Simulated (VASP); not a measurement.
SrMg3:

```
Sr Mg
1.0
     3.48191    0.00000    0.00000
     0.00000    5.44484    0.00000
     0.00000    0.00000    6.30342
Sr Mg
1 3
Direct
  0.50000 0.00000 0.16174
  0.50000 0.50000 0.80855
  0.00000 0.50000 0.37338
  0.00000 0.00000 0.65633
```

The cell comes from a database or a generator and needn't be the stable form of this composition.

* Program: VASP 6.6.1
* Task: relaxation of cell and atoms
* Functional: PBE
* Potentials or basis: VASP PAW PBE potentials, release 64 (Sr_sv, Mg)
* Cutoff: 600 eV
* k mesh: 6 × 4 × 3
* Occupations: fermi-dirac, width 0.05 eV
* Spin: no spin polarisation

At the start: pressure 0.2 GPa; volume 29.88 Å³/atom.

Task: Where does the relaxation end?

Result: Over 12 steps the energy falls by 9.1 meV/atom and the volume is 30.54 Å³/atom (+2.2 %); space group Pmm2 (No. 25, to 0.05 Å).

The path:
| step | energy change (eV) | largest force (eV/Å) | pressure (GPa) | volume (Å³) |
| --- | --- | --- | --- | --- |
| 1 | 0.0000 | 0.0877 | 0.19 | 119.50 |
| 2 | -0.0107 | 0.0753 | 0.10 | 120.12 |
| 3 | -0.0267 | 0.1264 | -0.12 | 121.92 |
| 4 | -0.0267 | 0.1311 | -0.13 | 122.01 |
| 5 | -0.0290 | 0.1179 | 0.00 | 121.47 |
| 6 | -0.0306 | 0.0916 | 0.26 | 120.44 |
| 7 | -0.0322 | 0.0758 | 0.22 | 120.75 |
| 8 | -0.0351 | 0.0519 | 0.09 | 121.70 |
| 9 | -0.0354 | 0.0564 | 0.03 | 122.16 |
| 10 | -0.0358 | 0.0402 | 0.00 | 122.31 |
| 11 | -0.0361 | 0.0113 | -0.08 | 122.65 |
| 12 | -0.0363 | 0.0096 | 0.00 | 122.18 |

Final structure:
```yaml
crystal:
  lattice:
    - [3.67889, 0.00000, 0.00000]
    - [0.00000, 5.28776, 0.00000]
    - [0.00000, 0.00000, 6.28060]
  atoms:
    - { symbol: Sr, position: [0.50000, 0.00000, 0.16448] }
    - { symbol: Mg, position: [0.50000, 0.50000, 0.79397] }
    - { symbol: Mg, position: [0.00000, 0.50000, 0.38014] }
    - { symbol: Mg, position: [0.00000, 0.00000, 0.66141] }
```

Run time: the PBE cell relaxation behind this (4 atoms in its input) took 4.4 min of wall time on one MPI rank of Intel Xeon Platinum 8259CL (Skylake/Cascade Lake). The command was `mpirun -np 1 vasp_std > vasp.out`. The host was shared with other jobs, which can slow a run.
